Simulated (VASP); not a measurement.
# CdBr2 (R-3m) in VASP: further runs

The runs below take CdBr2 through single point, with PBEsol.

Everything below comes from runs of VASP 6.6.1. Logs are shortened: lines on timing, memory, paths and dates and some standing lists are left out, and cuts for length are marked.

### 1 The cell of the first run

Symmetry: R-3m, No. 166, trigonal system. Conventional cell: a = 4.009 Å, b = 4.009 Å, c = 18.110 Å, α = 90.00°, β = 90.00°, γ = 120.00°. Cd (site symmetry -3m) has 6 Br at 2.76 Å within 3.6 Å. Br (site symmetry 3m) has 3 Cd at 2.76 Å within 3.6 Å.

### 2 Single point, PBEsol (strain +0.015 along x and y, -0.030 along z)

INCAR reads:

```
PREC     = Accurate       # precision mode
ENCUT    = 520            # plane-wave cutoff, eV
EDIFF    = 1E-6           # SCF threshold, eV
ISMEAR   = 0              # smearing method
SIGMA    = 0.05           # smearing width, eV
LREAL    = False          # projectors in reciprocal space
LASPH    = True           # aspherical terms in the spheres
NELM     = 60             # most SCF steps
ALGO     = Normal         # electronic algorithm
ISIF     = 2              # what is computed and relaxed
LWAVE    = False          # write WAVECAR
LCHARG   = False          # write CHGCAR
GGA      = PS             # functional
NBANDS   = 20             # bands
```

KPOINTS reads:

```
regular mesh
0
Gamma
  6 6 6
```

POSCAR reads:

```
CdBr2
1.0
    2.0046249242      1.1573707396      6.0366301000
   -2.0046249242      1.1573707396      6.0366301000
    0.0000000000     -2.3147414792      6.0366301000
Cd Br
1 2
Direct
    0.0000000000      0.0000000000      0.0000000000
    0.2500000000      0.2500000000      0.2500000000
    0.7500000000      0.7500000000      0.7500000000
```

Potentials or basis: VASP PAW PBE potentials, release 64 (Cd, Br).

Launch:

```sh
$ cat potpaw_PBE.64/Cd/POTCAR potpaw_PBE.64/Br/POTCAR > POTCAR
$ mpirun -np 1 vasp_std > vasp.out
```

OUTCAR:

```text
PREC = Accurate
   ENCUT = 520
   EDIFF = 1E-6
   ISMEAR = 0
   LREAL = False
   LASPH = True
   NELM = 60
   ISIF = 2
   GGA = PS

 ion  position               nearest neighbor table
   1  0.000  0.000  0.000-   3 2.76   2 2.76   3 2.76   3 2.76   2 2.76   2 2.76
   2  0.250  0.250  0.250-   1 2.76   1 2.76   1 2.76
   3  0.750  0.750  0.750-   1 2.76   1 2.76   1 2.76

  LATTYP: Found a trigonal (rhomboedric) cell.
 ALAT       =     6.4652092835
 COS(alpha) =     0.8077213468

  Lattice vectors:

 A1 = (   2.0046249242,   1.1573707396,   6.0366301000)
 A2 = (  -2.0046249242,   1.1573707396,   6.0366301000)
 A3 = (   0.0000000000,  -2.3147414792,   6.0366301000)

Analysis of symmetry for initial positions (statically):
=====================================================================
 Subroutine PRICEL returns:
 Original cell was already a primitive cell.

 Routine SETGRP: Setting up the symmetry group for a
 trigonal (rhombohedral) supercell.

 Subroutine GETGRP returns: Found 12 space group operations
 (whereof 12 operations were pure point group operations)
 out of a pool of 12 trial point group operations.

The static configuration has the point symmetry D_3d.

Analysis of symmetry for dynamics (positions and initial velocities):
=====================================================================
 Subroutine PRICEL returns:
 Original cell was already a primitive cell.

 Routine SETGRP: Setting up the symmetry group for a
 trigonal (rhombohedral) supercell.

 Subroutine GETGRP returns: Found 12 space group operations
 (whereof 12 operations were pure point group operations)
 out of a pool of 12 trial point group operations.

The dynamic configuration has the point symmetry D_3d.

 Subroutine INISYM returns: Found 12 space group operations
 (whereof 12 operations are pure point group operations),
 and found     1 'primitive' translations

----------------------------------------------------------------------------------------

                                     Primitive cell

  volume of cell :      84.0333

  direct lattice vectors                    reciprocal lattice vectors
     2.004624924  1.157370740  6.036630100     0.249423218  0.144004562  0.055218446
    -2.004624924  1.157370740  6.036630100    -0.249423218  0.144004562  0.055218446
     0.000000000 -2.314741479  6.036630100     0.000000000 -0.288009124  0.055218446

  length of vectors
     6.465209284  6.465209284  6.465209284     0.293254723  0.293254723  0.293254723

  position of ions in fractional coordinates (direct lattice)
     0.000000000  0.000000000  0.000000000
     0.250000000  0.250000000  0.250000000
     0.750000000  0.750000000  0.750000000

  ion indices of the primitive-cell ions
   primitive index   ion index
                 1           1
                 2           2
                 3           3

----------------------------------------------------------------------------------------

 KPOINTS: regular mesh

Automatic generation of k-mesh.
 Grid dimensions read from file:
 generate k-points for:    6    6    6

 Generating k-lattice:

  Cartesian coordinates                     Fractional coordinates (reciprocal lattice)
     0.041570536  0.024000760  0.009203074     0.166666667 -0.000000000  0.000000000
    -0.041570536  0.024000760  0.009203074    -0.000000000  0.166666667  0.000000000
     0.000000000 -0.048001521  0.009203074     0.000000000  0.000000000  0.166666667

  Length of vectors
     0.048875787  0.048875787  0.048875787

  Shift w.r.t. Gamma in fractional coordinates (k-lattice)
     0.000000000  0.000000000  0.000000000

 Subroutine IBZKPT returns following result:
 ===========================================

 Found     32 irreducible k-points:

 Following reciprocal coordinates:
            Coordinates               Weight
  0.000000  0.000000  0.000000      1.000000
  0.166667  0.000000 -0.000000      6.000000
  0.333333  0.000000 -0.000000      6.000000
  0.500000  0.000000 -0.000000      3.000000
  0.166667  0.166667 -0.000000      6.000000
  0.333333  0.166667 -0.000000     12.000000
[... 16 lines left out ...]
  0.500000  0.500000  0.166667      6.000000
 -0.333333  0.500000  0.166667     12.000000
 [... further k-points ...]
   k-points           NKPTS =     32   k-points in BZ     NKDIM =     32   number of bands    NBANDS=     20
   number of dos      NEDOS =    301   number of ions     NIONS =      3
   total plane-waves  NPLWV = 110592
   dimension x,y,z NGX =    48 NGY =   48 NGZ =   48
   dimension x,y,z NGXF=    96 NGYF=   96 NGZF=   96
   ions per type =               1   2
   NGX,Y,Z   is equivalent  to a cutoff of  12.34, 12.34, 12.34 a.u.
   NGXF,Y,Z  is equivalent  to a cutoff of  24.69, 24.69, 24.69 a.u.
 SYSTEM =  unknown system
   PREC   = accura    normal or accurate (medium, high low for compatibility)
   ISTART =      0    job   : 0-new  1-cont  2-samecut
   ICHARG =      2    charge: 1-file 2-atom 10-const
   ISPIN  =      1    spin polarized calculation?
   LNONCOLLINEAR =      F non collinear calculations
   LSORBIT =      F    spin-orbit coupling
   LASPH  =      T    aspherical Exc in radial PAW
   ENCUT  =  520.0 eV  38.22 Ry    6.18 a.u.  12.02 12.02 12.02*2*pi/ulx,y,z
   NELM   =     60;   NELMIN=  2; NELMDL= -5     # of ELM steps
   EDIFF  = 0.1E-05   stopping-criterion for ELM
   LREAL  =      F    real-space projection
   EDIFFG = 0.1E-04   stopping-criterion for IOM
   NSW    =      0    number of steps for IOM
   IBRION =     -1    ionic relax: 0-MD 1-quasi-New 2-CG
   NFREE  =      0    steps in history (QN), initial steepest desc. (CG)
   ISIF   =      2    stress and relaxation
   ISYM   =      2    0-nonsym 1-usesym 2-fastsym
   POTIM  = 0.5000    time-step for ionic-motion
   TEBEG  =    0.0;   TEEND  =   0.0 temperature during run
   PSTRESS=    0.0 pullay stress
   NELECT =      26.0000    total number of electrons
   NUPDOWN=      -1.0000    fix difference up-down
   EMIN   =  10.00;   EMAX   =-10.00  energy-range for DOS
   EFERMI =   0.00;   METHOD = LEGACY
   ISMEAR =     0;   SIGMA  =   0.05  broadening in eV -4-tet -1-fermi 0-gaus
   EFERMI_NEDOS =   21; number of points for ismear=-14 and -15
   IALGO  =     38    algorithm
   IMIX   =      4    mixing-type and parameters
     AMIX     =   0.40;   BMIX     =  1.00
     AMIX_MAG =   1.60;   BMIX_MAG =  1.00
  volume/ion in A,a.u.               =      28.01       189.03
  Fermi-wavevector in a.u.,A,eV,Ry     =   1.107258  2.092414 16.681017  1.226020
  Thomas-Fermi vector in A             =   2.243770
   LORBIT       =      0    0 simple, 1 ext, 2 COOP (PROOUT), +10 PAW based schemes
   GGA     = PS    functional components
   LHFCALC =     F    Hartree Fock is set to
   AEXX    =    0.0000 exact exchange contribution
   IVDW    =     0    specifies the selected vdW correction
   LEPSILON=     F    determine dielectric tensor
   LRPA    =     F    only Hartree local field effects (RPA)
 non-spin polarized calculation
 Gauss-broadening in eV      SIGMA  =   0.05
  energy-cutoff  :      520.00
  volume of cell :       84.03
 maximum number of plane-waves:      2289
   NGX = 25   NGY = 25   NGZ = 25

 number of electron      25.9999999 magnetization

 Free energy of the ion-electron system (eV)
  ---------------------------------------------------
  ext. energy  EPLUGINS =         0.00000000
  ---------------------------------------------------
  free energy    TOTEN  =        -7.42888882 eV

  energy without entropy =       -7.42888882  energy(sigma->0) =       -7.42888882

 E-fermi :   0.3396     XC(G=0):  -9.0652

 val. band max:        0.0559058607   @ k =  -0.1667   0.1667   0.0000
 cond. band min:       2.6444540900   @ k =   0.0000   0.0000   0.0000
 fundamental gap:      2.5885482293
 Fermi energy:         0.3395839171

 k-point     1 :       0.0000    0.0000    0.0000
  band No.  band energies     occupation
      1     -14.0034      2.00000
      2     -13.2691      2.00000
      3      -7.0554      2.00000
      4      -7.0554      2.00000
      5      -6.9070      2.00000
      6      -6.7122      2.00000
[... 12 lines left out ...]
     19      10.4217      0.00000
     20      10.4217      0.00000

 k-point     2 :       0.1667    0.0000   -0.0000
  band No.  band energies     occupation
      1     -13.8851      2.00000
      2     -13.2756      2.00000
      3      -7.0198      2.00000
      4      -6.9825      2.00000
      5      -6.8468      2.00000
      6      -6.7310      2.00000
[... 12 lines left out ...]
     19      10.6237      0.00000
     20      10.7705      0.00000

 k-point     3 :       0.3333    0.0000   -0.0000
  band No.  band energies     occupation
      1     -13.6189      2.00000
      2     -13.3003      2.00000
      3      -6.9815      2.00000
      4      -6.8972      2.00000
      5      -6.7551      2.00000
      6      -6.6833      2.00000
[... 12 lines left out ...]
     19       9.4365      0.00000
     20      10.5820      0.00000

 k-point     4 :       0.5000    0.0000   -0.0000
  band No.  band energies     occupation
      1     -13.4333      2.00000
      2     -13.3544      2.00000
      3      -6.9799      2.00000
      4      -6.9047      2.00000
      5      -6.7469      2.00000
      6      -6.6150      2.00000
[... 12 lines left out ...]
     19       9.8552      0.00000
     20      10.7402      0.00000

 k-point     5 :       0.1667    0.1667   -0.0000
  band No.  band energies     occupation
      1     -13.8740      2.00000
      2     -13.2895      2.00000
      3      -7.0192      2.00000
      4      -6.9768      2.00000
      5      -6.8485      2.00000
      6      -6.7307      2.00000
[... 12 lines left out ...]
     19      10.5677      0.00000
     20      10.6643      0.00000
[... 353 lines left out ...]
      6      -6.6746      2.00000
[... 12 lines left out ...]
     19       9.8086      0.00000
     20      11.0148      0.00000

 k-point    22 :      -0.1667    0.3333    0.1667
  band No.  band energies     occupation
      1     -13.4665      2.00000
      2     -13.3206      2.00000
      3      -6.9412      2.00000
      4      -6.8449      2.00000
      5      -6.7211      2.00000
      6      -6.6656      2.00000
[... 12 lines left out ...]
     19       9.8546      0.00000
     20      10.6451      0.00000

 k-point    23 :       0.5000    0.5000    0.1667
  band No.  band energies     occupation
      1     -13.5279      2.00000
      2     -13.3949      2.00000
      3      -6.9759      2.00000
      4      -6.8932      2.00000
      5      -6.7352      2.00000
      6      -6.7069      2.00000
[... 12 lines left out ...]
     19       9.5071      0.00000
     20      10.8779      0.00000

 k-point    24 :      -0.3333    0.5000    0.1667
  band No.  band energies     occupation
      1     -13.4100      2.00000
      2     -13.3757      2.00000
      3      -6.9311      2.00000
      4      -6.8498      2.00000
      5      -6.7191      2.00000
      6      -6.6786      2.00000
[... 12 lines left out ...]
     19       9.9551      0.00000
     20      11.4331      0.00000

 [... further k-points ...]

------------------------ aborting loop because EDIFF is reached ----------------------------------------

  FORCE on cell =-STRESS in cart. coord.  units (eV):
  Direction    XX          YY          ZZ          XY          YZ          ZX
  --------------------------------------------------------------------------------------
  -------------------------------------------------------------------------------------
  Total        0.2178352      0.2178352      0.8263521      0.0000000      0.0000000      0.0000000
  in kB        4.1532416      4.1532416     15.7552121      0.0000000      0.0000000      0.0000000
  external PRESSURE =       8.0205651 kB  Pullay stress =       0.0000000 kB

 VOLUME and BASIS-vectors are now :
 -----------------------------------------------------------------------------
  energy-cutoff  :      520.00
  volume of cell :       84.03
      direct lattice vectors                 reciprocal lattice vectors
     2.004624924  1.157370740  6.036630100     0.249423218  0.144004562  0.055218446
    -2.004624924  1.157370740  6.036630100    -0.249423218  0.144004562  0.055218446
     0.000000000 -2.314741479  6.036630100     0.000000000 -0.288009124  0.055218446

 POSITION                                       TOTAL-FORCE (eV/Angst)
 -----------------------------------------------------------------------------------
      0.00000      0.00000      0.00000         0.000000      0.000000      0.000000
      0.00000      0.00000      4.52747         0.000000      0.000000     -0.095371
      0.00000      0.00000     13.58242         0.000000     -0.000000      0.095371
 -----------------------------------------------------------------------------------
    total drift:                               -0.000000     -0.000000     -0.000000

  FREE ENERGIE OF THE ION-ELECTRON SYSTEM (eV)
  ---------------------------------------------------
  free  energy   TOTEN  =        -7.4288888215 eV

  energy  without entropy=       -7.4288888215  energy(sigma->0) =       -7.42888882
```

It took 74 s on 1 thread of AMD EPYC 7R13 (Zen 3), shared host; peak memory 0.3 GiB.

What came out:

```yaml
Free_energy: -7.4289 eV
Pressure: 0.8 GPa
Largest_force: 0.095 eV/Å
Band_gap_on_the_k_mesh: 2.59 eV (least direct gap 2.71 eV)
```

Forces on the atoms (eV/Å):
```
Cd   0.000  0.000  0.000
Br   0.000  0.000 -0.095
Br   0.000  0.000  0.095
```

Levels at points of the mesh, in eV from the valence-band top:
| k point | band 10 | band 11 | band 12 | band 13 | band 14 | band 15 | band 16 | band 17 |
| --- | --- | --- | --- | --- | --- | --- | --- | --- |
| (0.00, 0.00, 0.00) | -0.63 | -0.35 | -0.35 | -0.12 | 2.59 | 4.95 | 7.59 | 7.59 |
| (0.50, 0.00, 0.00) | -1.81 | -1.58 | -0.94 | -0.53 | 4.01 | 6.25 | 8.27 | 8.73 |
| (0.50, 0.50, 0.00) | -1.84 | -1.29 | -0.16 | -0.03 | 3.27 | 5.47 | 7.47 | 8.13 |
| (0.50, 0.50, 0.50) | -0.81 | -0.81 | -0.18 | -0.18 | 4.00 | 5.09 | 7.90 | 7.90 |

Caveat: the cell differs from its parent crystal (strain +0.015 along x and y, -0.030 along z); the PAW data sets were made with another functional, which shifts forces and pressure a little.

(Part 1 of 2 ends here.)
